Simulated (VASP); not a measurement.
# EuMg (Pm-3m) in VASP: single point with PBEsol+U

Aim: the single point of EuMg with PBEsol+U.

Everything below comes from runs of VASP 6.6.1. Logs are shortened: lines on timing, memory, paths and dates and some standing lists are left out, and cuts for length are marked.

### 1 The cell of the first run

The structure is cubic, space group Pm-3m (No. 221). Conventional cell: a = 4.041 Å, b = 4.041 Å, c = 4.041 Å, α = 90.00°, β = 90.00°, γ = 90.00°. Eu (site symmetry m-3m) has 8 Mg at 3.50 Å and 6 Eu at 4.04 Å within 4.6 Å. Within 4.6 Å of Mg (site symmetry m-3m) lie 8 Eu at 3.50 Å and 6 Mg at 4.04 Å.

### 2 Single point, PBEsol+U, collinear spin, ferromagnetic start

Input file INCAR:

```
PREC     = Accurate       # precision mode
ENCUT    = 520            # plane-wave cutoff, eV
EDIFF    = 1E-7           # SCF threshold, eV
ISMEAR   = -1             # smearing method
SIGMA    = 0.1            # smearing width, eV
LREAL    = F              # projectors in reciprocal space
LASPH    = T              # aspherical terms in the spheres
NELM     = 150            # most SCF steps
ALGO     = Normal         # electronic algorithm
ISIF     = 2              # what is computed and relaxed
LWAVE    = F              # write WAVECAR
LCHARG   = T              # write CHGCAR
ISPIN    = 2              # spin polarisation
MAGMOM   = 7 0            # initial moments
LORBIT   = 11             # projections on sites
LMAXMIX  = 6              # l up to which the mixer works
LDAU     = T              # DFT+U
LDAUTYPE = 2            
LDAUL    = 3 -1           # shell
LDAUU    = 6 0            # U, eV
LDAUJ    = 0 0          
LDAUPRINT= 1            
GGA      = PS             # functional
LELF     = T              # ELF
LVHAR    = T            
NBANDS   = 20             # bands
```

Input file KPOINTS:

```
Automatic mesh
0
Gamma
  8 8 8
```

Input file POSCAR:

```
EuMg
1.0
    4.0413327600      0.0000000000      0.0000000000
    0.0000000000      4.0413327600      0.0000000000
    0.0000000000      0.0000000000      4.0413327600
Eu Mg
1 1
Direct
    0.5000000000      0.5000000000      0.5000000000
    0.0000000000      0.0000000000      0.0000000000
```

Potentials or basis: VASP PAW PBE potentials, release 64 (Eu, Mg).

Started as:

```console
cat potpaw_PBE.64/Eu/POTCAR potpaw_PBE.64/Mg/POTCAR > POTCAR
mpirun -np 1 vasp_std > vasp.out
```

OUTCAR:

```text
PREC = Accurate
   ENCUT = 520
   EDIFF = 1E-7
   ISMEAR = -1
   LREAL = F
   LASPH = T
   NELM = 150
   ISIF = 2
   ISPIN = 2
   LORBIT = 11
   GGA = PS

 ion  position               nearest neighbor table
   1  0.500  0.500  0.500-   2 3.50   2 3.50   2 3.50   2 3.50   2 3.50   2 3.50   2 3.50   2 3.50

   2  0.000  0.000  0.000-   1 3.50   1 3.50   1 3.50   1 3.50   1 3.50   1 3.50   1 3.50   1 3.50

  LATTYP: Found a simple cubic cell.
 ALAT       =     4.0413327600

  Lattice vectors:

 A1 = (   4.0413327600,   0.0000000000,   0.0000000000)
 A2 = (   0.0000000000,   4.0413327600,   0.0000000000)
 A3 = (   0.0000000000,   0.0000000000,   4.0413327600)

Analysis of symmetry for initial positions (statically):
=====================================================================
 Subroutine PRICEL returns:
 Original cell was already a primitive cell.

 Routine SETGRP: Setting up the symmetry group for a
 simple cubic supercell.

 Subroutine GETGRP returns: Found 48 space group operations
 (whereof 48 operations were pure point group operations)
 out of a pool of 48 trial point group operations.

The static configuration has the point symmetry O_h .

Analysis of symmetry for dynamics (positions and initial velocities):
=====================================================================
 Subroutine PRICEL returns:
 Original cell was already a primitive cell.

 Routine SETGRP: Setting up the symmetry group for a
 simple cubic supercell.

 Subroutine GETGRP returns: Found 48 space group operations
 (whereof 48 operations were pure point group operations)
 out of a pool of 48 trial point group operations.

The dynamic configuration has the point symmetry O_h .

Analysis of structural, dynamic, and magnetic symmetry:
=====================================================================
 Subroutine PRICEL returns:
 Original cell was already a primitive cell.

 Routine SETGRP: Setting up the symmetry group for a
 simple cubic supercell.

 Subroutine GETGRP returns: Found 48 space group operations
 (whereof 48 operations were pure point group operations)
 out of a pool of 48 trial point group operations.

The overall configuration has the point symmetry O_h .

 Subroutine INISYM returns: Found 48 space group operations
 (whereof 48 operations are pure point group operations),
 and found     1 'primitive' translations

----------------------------------------------------------------------------------------

                                     Primitive cell

  volume of cell :      66.0045

  direct lattice vectors                    reciprocal lattice vectors
     4.041332760  0.000000000  0.000000000     0.247443123  0.000000000  0.000000000
     0.000000000  4.041332760  0.000000000     0.000000000  0.247443123  0.000000000
     0.000000000  0.000000000  4.041332760     0.000000000  0.000000000  0.247443123

  length of vectors
     4.041332760  4.041332760  4.041332760     0.247443123  0.247443123  0.247443123

  position of ions in fractional coordinates (direct lattice)
     0.500000000  0.500000000  0.500000000
     0.000000000  0.000000000  0.000000000

  ion indices of the primitive-cell ions
   primitive index   ion index
                 1           1
                 2           2

[... 79 lines left out ...]
   POTIM  = 0.5000    time-step for ionic-motion
   TEBEG  =    0.0;   TEEND  =   0.0 temperature during run
   PSTRESS=    0.0 pullay stress
   NELECT =      19.0000    total number of electrons
   NUPDOWN=      -1.0000    fix difference up-down
   EMIN   =  10.00;   EMAX   =-10.00  energy-range for DOS
   EFERMI =   0.00;   METHOD = LEGACY
   ISMEAR =    -1;   SIGMA  =   0.10  broadening in eV -4-tet -1-fermi 0-gaus
   EFERMI_NEDOS =   21; number of points for ismear=-14 and -15
   IALGO  =     38    algorithm
   IMIX   =      4    mixing-type and parameters
     AMIX     =   0.40;   BMIX     =  1.00
     AMIX_MAG =   1.60;   BMIX_MAG =  1.00
  volume/ion in A,a.u.               =      33.00       222.71
  Fermi-wavevector in a.u.,A,eV,Ry     =   1.080940  2.042680 15.897460  1.168430
  Thomas-Fermi vector in A             =   2.216943
   LORBIT       =     11    0 simple, 1 ext, 2 COOP (PROOUT), +10 PAW based schemes
 LDA+U is selected, type is set to LDAUTYPE =  2
   angular momentum for each species LDAUL =     3   -1
   U (eV)           for each species LDAUU =   6.0  0.0
   J (eV)           for each species LDAUJ =   0.0  0.0
   GGA     = PS    functional components
   LHFCALC =     F    Hartree Fock is set to
   AEXX    =    0.0000 exact exchange contribution
   IVDW    =     0    specifies the selected vdW correction
   LEPSILON=     F    determine dielectric tensor
   LRPA    =     F    only Hartree local field effects (RPA)
 spin polarized calculation
  energy-cutoff  :      520.00
  volume of cell :       66.00
 maximum number of plane-waves:      1800
   NGX = 15   NGY = 15   NGZ = 15

atom =   1  type =  1  l = 3

 onsite density matrix

spin component  1

  0.9741 -0.0000  0.0005  0.0000  0.0000  0.0000  0.0000
 -0.0000  0.9725  0.0000 -0.0000 -0.0000 -0.0000  0.0000
  0.0005  0.0000  0.9738  0.0000 -0.0000  0.0000  0.0000
  0.0000 -0.0000  0.0000  0.9745  0.0000 -0.0000  0.0000
  0.0000 -0.0000 -0.0000  0.0000  0.9738  0.0000 -0.0005
  0.0000 -0.0000  0.0000 -0.0000  0.0000  0.9734  0.0000
  0.0000  0.0000  0.0000  0.0000 -0.0005  0.0000  0.9741

spin component  2

  0.0002  0.0000 -0.0001 -0.0000 -0.0000  0.0000  0.0000
  0.0000  0.0002 -0.0000  0.0000 -0.0000  0.0000 -0.0000
 -0.0001 -0.0000  0.0002 -0.0000  0.0000 -0.0000 -0.0000
 -0.0000  0.0000 -0.0000  0.0001  0.0000  0.0000 -0.0000
 -0.0000 -0.0000  0.0000  0.0000  0.0002  0.0000  0.0001
  0.0000  0.0000 -0.0000  0.0000  0.0000  0.0002  0.0000
  0.0000 -0.0000 -0.0000 -0.0000  0.0001  0.0000  0.0002

 occupancies and eigenvectors

  o =  0.0001  v =  0.0000  0.0000  0.0000  0.0000  0.0000  0.0000  0.0000  0.0000 -0.0000  0.0000  1.0000 -0.0001 -0.0000  0.0001      0.0000  0.0000  0.0000  0.0000  0.0000  0.0000  0.0000  0.0000  0.0000  0.0000  0.0000  0.0000  0.0000  0.0000
  o =  0.0001  v =  0.0000  0.0000  0.0000  0.0000  0.0000  0.0000  0.0000  0.0001 -0.0000  0.0001  0.0001  0.6124 -0.0000 -0.7906      0.0000  0.0000  0.0000  0.0000  0.0000  0.0000  0.0000  0.0000  0.0000  0.0000  0.0000  0.0000  0.0000  0.0000
  o =  0.0001  v =  0.0000  0.0000  0.0000  0.0000  0.0000  0.0000  0.0000  0.7906  0.0000  0.6124 -0.0000 -0.0001  0.0000  0.0001      0.0000  0.0000  0.0000  0.0000  0.0000  0.0000  0.0000  0.0000  0.0000  0.0000  0.0000  0.0000  0.0000  0.0000
  o =  0.0002  v =  0.0000  0.0000  0.0000  0.0000  0.0000  0.0000  0.0000  0.0000 -1.0000 -0.0000 -0.0000 -0.0000 -0.0000 -0.0000      0.0000  0.0000  0.0000  0.0000  0.0000  0.0000  0.0000  0.0000  0.0000  0.0000  0.0000  0.0000  0.0000  0.0000
  o =  0.0002  v =  0.0000  0.0000  0.0000  0.0000  0.0000  0.0000  0.0000 -0.0002 -0.0000  0.0003  0.0000 -0.0004  1.0000 -0.0003      0.0000  0.0000  0.0000  0.0000  0.0000  0.0000  0.0000  0.0000  0.0000  0.0000  0.0000  0.0000  0.0000  0.0000
  o =  0.0002  v =  0.0000  0.0000  0.0000  0.0000  0.0000  0.0000  0.0000  0.0001  0.0000 -0.0001 -0.0000 -0.7906 -0.0006 -0.6124      0.0000  0.0000  0.0000  0.0000  0.0000  0.0000  0.0000  0.0000  0.0000  0.0000  0.0000  0.0000  0.0000  0.0000
  o =  0.0002  v =  0.0000  0.0000  0.0000  0.0000  0.0000  0.0000  0.0000  0.6124  0.0000 -0.7906 -0.0000  0.0001  0.0004  0.0001      0.0000  0.0000  0.0000  0.0000  0.0000  0.0000  0.0000  0.0000  0.0000  0.0000  0.0000  0.0000  0.0000  0.0000
  o =  0.9725  v =  0.0000  1.0000  0.0000  0.0000  0.0000  0.0000  0.0000  0.0000  0.0000  0.0000  0.0000  0.0000  0.0000  0.0000      0.0000  0.0000  0.0000  0.0000  0.0000  0.0000  0.0000  0.0000  0.0000  0.0000  0.0000  0.0000  0.0000  0.0000
  o =  0.9734  v =  0.0000  0.0000  0.0000  0.0000  0.0215 -0.9996  0.0167  0.0000  0.0000  0.0000  0.0000  0.0000  0.0000  0.0000      0.0000  0.0000  0.0000  0.0000  0.0000  0.0000  0.0000  0.0000  0.0000  0.0000  0.0000  0.0000  0.0000  0.0000
  o =  0.9734  v =  0.6124  0.0000 -0.7906 -0.0000 -0.0000 -0.0000 -0.0000  0.0000  0.0000  0.0000  0.0000  0.0000  0.0000  0.0000      0.0000  0.0000  0.0000  0.0000  0.0000  0.0000  0.0000  0.0000  0.0000  0.0000  0.0000  0.0000  0.0000  0.0000
  o =  0.9734  v =  0.0000 -0.0000 -0.0000  0.0000  0.7903  0.0272  0.6121  0.0000  0.0000  0.0000  0.0000  0.0000  0.0000  0.0000      0.0000  0.0000  0.0000  0.0000  0.0000  0.0000  0.0000  0.0000  0.0000  0.0000  0.0000  0.0000  0.0000  0.0000
  o =  0.9745  v = -0.7906  0.0000 -0.6124 -0.0000 -0.0000 -0.0000 -0.0000  0.0000  0.0000  0.0000  0.0000  0.0000  0.0000  0.0000      0.0000  0.0000  0.0000  0.0000  0.0000  0.0000  0.0000  0.0000  0.0000  0.0000  0.0000  0.0000  0.0000  0.0000
  o =  0.9745  v =  0.0000  0.0000 -0.0000 -0.0075 -0.6124  0.0000  0.7905  0.0000  0.0000  0.0000  0.0000  0.0000  0.0000  0.0000      0.0000  0.0000  0.0000  0.0000  0.0000  0.0000  0.0000  0.0000  0.0000  0.0000  0.0000  0.0000  0.0000  0.0000
  o =  0.9745  v =  0.0000 -0.0000 -0.0000  1.0000 -0.0046  0.0000  0.0059  0.0000  0.0000  0.0000  0.0000  0.0000  0.0000  0.0000      0.0000  0.0000  0.0000  0.0000  0.0000  0.0000  0.0000  0.0000  0.0000  0.0000  0.0000  0.0000  0.0000  0.0000

 number of electron      18.9999998 magnetization       7.3481593

 Free energy of the ion-electron system (eV)
  ---------------------------------------------------
  ext. energy  EPLUGINS =         0.00000000
  ---------------------------------------------------
  free energy    TOTEN  =       -12.85386607 eV

  energy without entropy =      -12.79638793  energy(sigma->0) =      -12.82512700

 E-fermi :   1.9456     XC(G=0):  -8.7212

 val. band max:        1.9358390187   @ k =   0.3750   0.3750   0.1250
 cond. band min:       1.9771429513   @ k =   0.5000   0.3750   0.2500
 fundamental gap:      0.0413039326
 Fermi energy:         1.9455610090

 spin component 1

 k-point     1 :       0.0000    0.0000    0.0000
  band No.  band energies     occupation
      1     -38.6120      1.00000
      2     -17.4836      1.00000
      3     -17.4836      1.00000
      4     -17.4836      1.00000
      5      -3.2625      1.00000
      6       0.3709      1.00000
[... 1097 lines left out ...]
     19      10.8231      0.00000
     20      10.8880      0.00000

 [... further k-points ...]

------------------------ aborting loop because EDIFF is reached ----------------------------------------

  FORCE on cell =-STRESS in cart. coord.  units (eV):
  Direction    XX          YY          ZZ          XY          YZ          ZX
  --------------------------------------------------------------------------------------
  -------------------------------------------------------------------------------------
  Total       -0.0698745     -0.0698745     -0.0698745      0.0000000      0.0000000     -0.0000000
  in kB       -1.6961165     -1.6961165     -1.6961165      0.0000000      0.0000000     -0.0000000
  external PRESSURE =      -1.6961165 kB  Pullay stress =       0.0000000 kB

 VOLUME and BASIS-vectors are now :
 -----------------------------------------------------------------------------
  energy-cutoff  :      520.00
  volume of cell :       66.00
      direct lattice vectors                 reciprocal lattice vectors
     4.041332760  0.000000000  0.000000000     0.247443123  0.000000000  0.000000000
     0.000000000  4.041332760  0.000000000     0.000000000  0.247443123  0.000000000
     0.000000000  0.000000000  4.041332760     0.000000000  0.000000000  0.247443123

 POSITION                                       TOTAL-FORCE (eV/Angst)
 -----------------------------------------------------------------------------------
      2.02067      2.02067      2.02067         0.000000      0.000000      0.000000
      0.00000      0.00000      0.00000         0.000000      0.000000      0.000000
 -----------------------------------------------------------------------------------
    total drift:                                0.000000      0.000000      0.000000

  FREE ENERGIE OF THE ION-ELECTRON SYSTEM (eV)
  ---------------------------------------------------
  free  energy   TOTEN  =       -12.8538660678 eV

  energy  without entropy=      -12.7963879283  energy(sigma->0) =      -12.82512700

 total charge

# of ion       s       p       d       f       tot
--------------------------------------------------
    1        2.060   5.719   0.257   6.810  14.847
    2        0.245   0.103   0.005   0.000   0.353
--------------------------------------------------
tot          2.305   5.822   0.262   6.810  15.199

 magnetization (x)

# of ion       s       p       d       f       tot
--------------------------------------------------
    1       -0.004  -0.093   0.081   6.808   6.792
    2       -0.007   0.011   0.001   0.000   0.006
--------------------------------------------------
tot         -0.011  -0.082   0.082   6.808   6.797
```

Wall time 64 s (1 thread of Intel Xeon 6975P-C (Granite Rapids), shared host); peak memory 0.25 GiB.

What came out:

- Free energy: -12.8539 eV
- Pressure: -0.2 GPa
- Net moment: 7.35 μB per cell
- Site moments: Eu +6.79; Mg +0.01 μB
- Valence electrons inside the program's atomic spheres: Eu 14.85; Mg 0.35

Levels at points of the mesh, in eV from the Fermi level:
Spin up:
| k point | band 10 | band 11 | band 12 | band 13 | band 14 | band 15 | band 16 | band 17 |
| --- | --- | --- | --- | --- | --- | --- | --- | --- |
| (0.00, 0.00, 0.00) | -1.57 | -1.57 | -1.52 | 0.21 | 0.21 | 4.13 | 4.13 | 4.13 |
| (0.50, 0.00, 0.00) | -1.57 | -1.54 | -1.51 | -1.51 | 1.03 | 1.80 | 1.80 | 4.48 |
| (0.50, 0.50, 0.00) | -1.57 | -1.51 | -1.51 | -0.14 | 0.11 | 0.11 | 2.56 | 2.56 |
| (0.50, 0.50, 0.50) | -1.52 | -1.52 | -0.99 | -0.99 | -0.99 | 1.12 | 3.45 | 3.45 |
Spin down:
```csv
k point,band 2,band 3,band 4,band 5,band 6,band 7,band 8,band 9,band 10,band 11
"(0.00, 0.00, 0.00)",-17.11,-17.11,-17.11,-4.85,0.89,0.89,4.25,4.25,4.25,5.17
"(0.50, 0.00, 0.00)",-17.37,-17.08,-17.08,-2.32,-2.18,1.85,2.44,2.44,5.01,5.61
"(0.50, 0.50, 0.00)",-17.33,-17.33,-17.06,-2.16,0.46,0.46,0.54,3.38,3.38,6.02
"(0.50, 0.50, 0.50)",-17.29,-17.29,-17.29,-0.56,-0.56,-0.56,0.93,4.05,4.05,4.05
```

Eigenvalues of the final occupation matrices:
```csv
site,spin,trace,eigenvalues
site 1 f,1,6.82,0.97 0.97 0.97 0.97 0.97 0.97 0.97
site 1 f,2,0.00,0.00 0.00 0.00 0.00 0.00 0.00 0.00
```

Caveat: the PAW data sets were made with another functional, which shifts forces and pressure a little; spin-orbit coupling is left out, which moves the levels of the heavy elements.
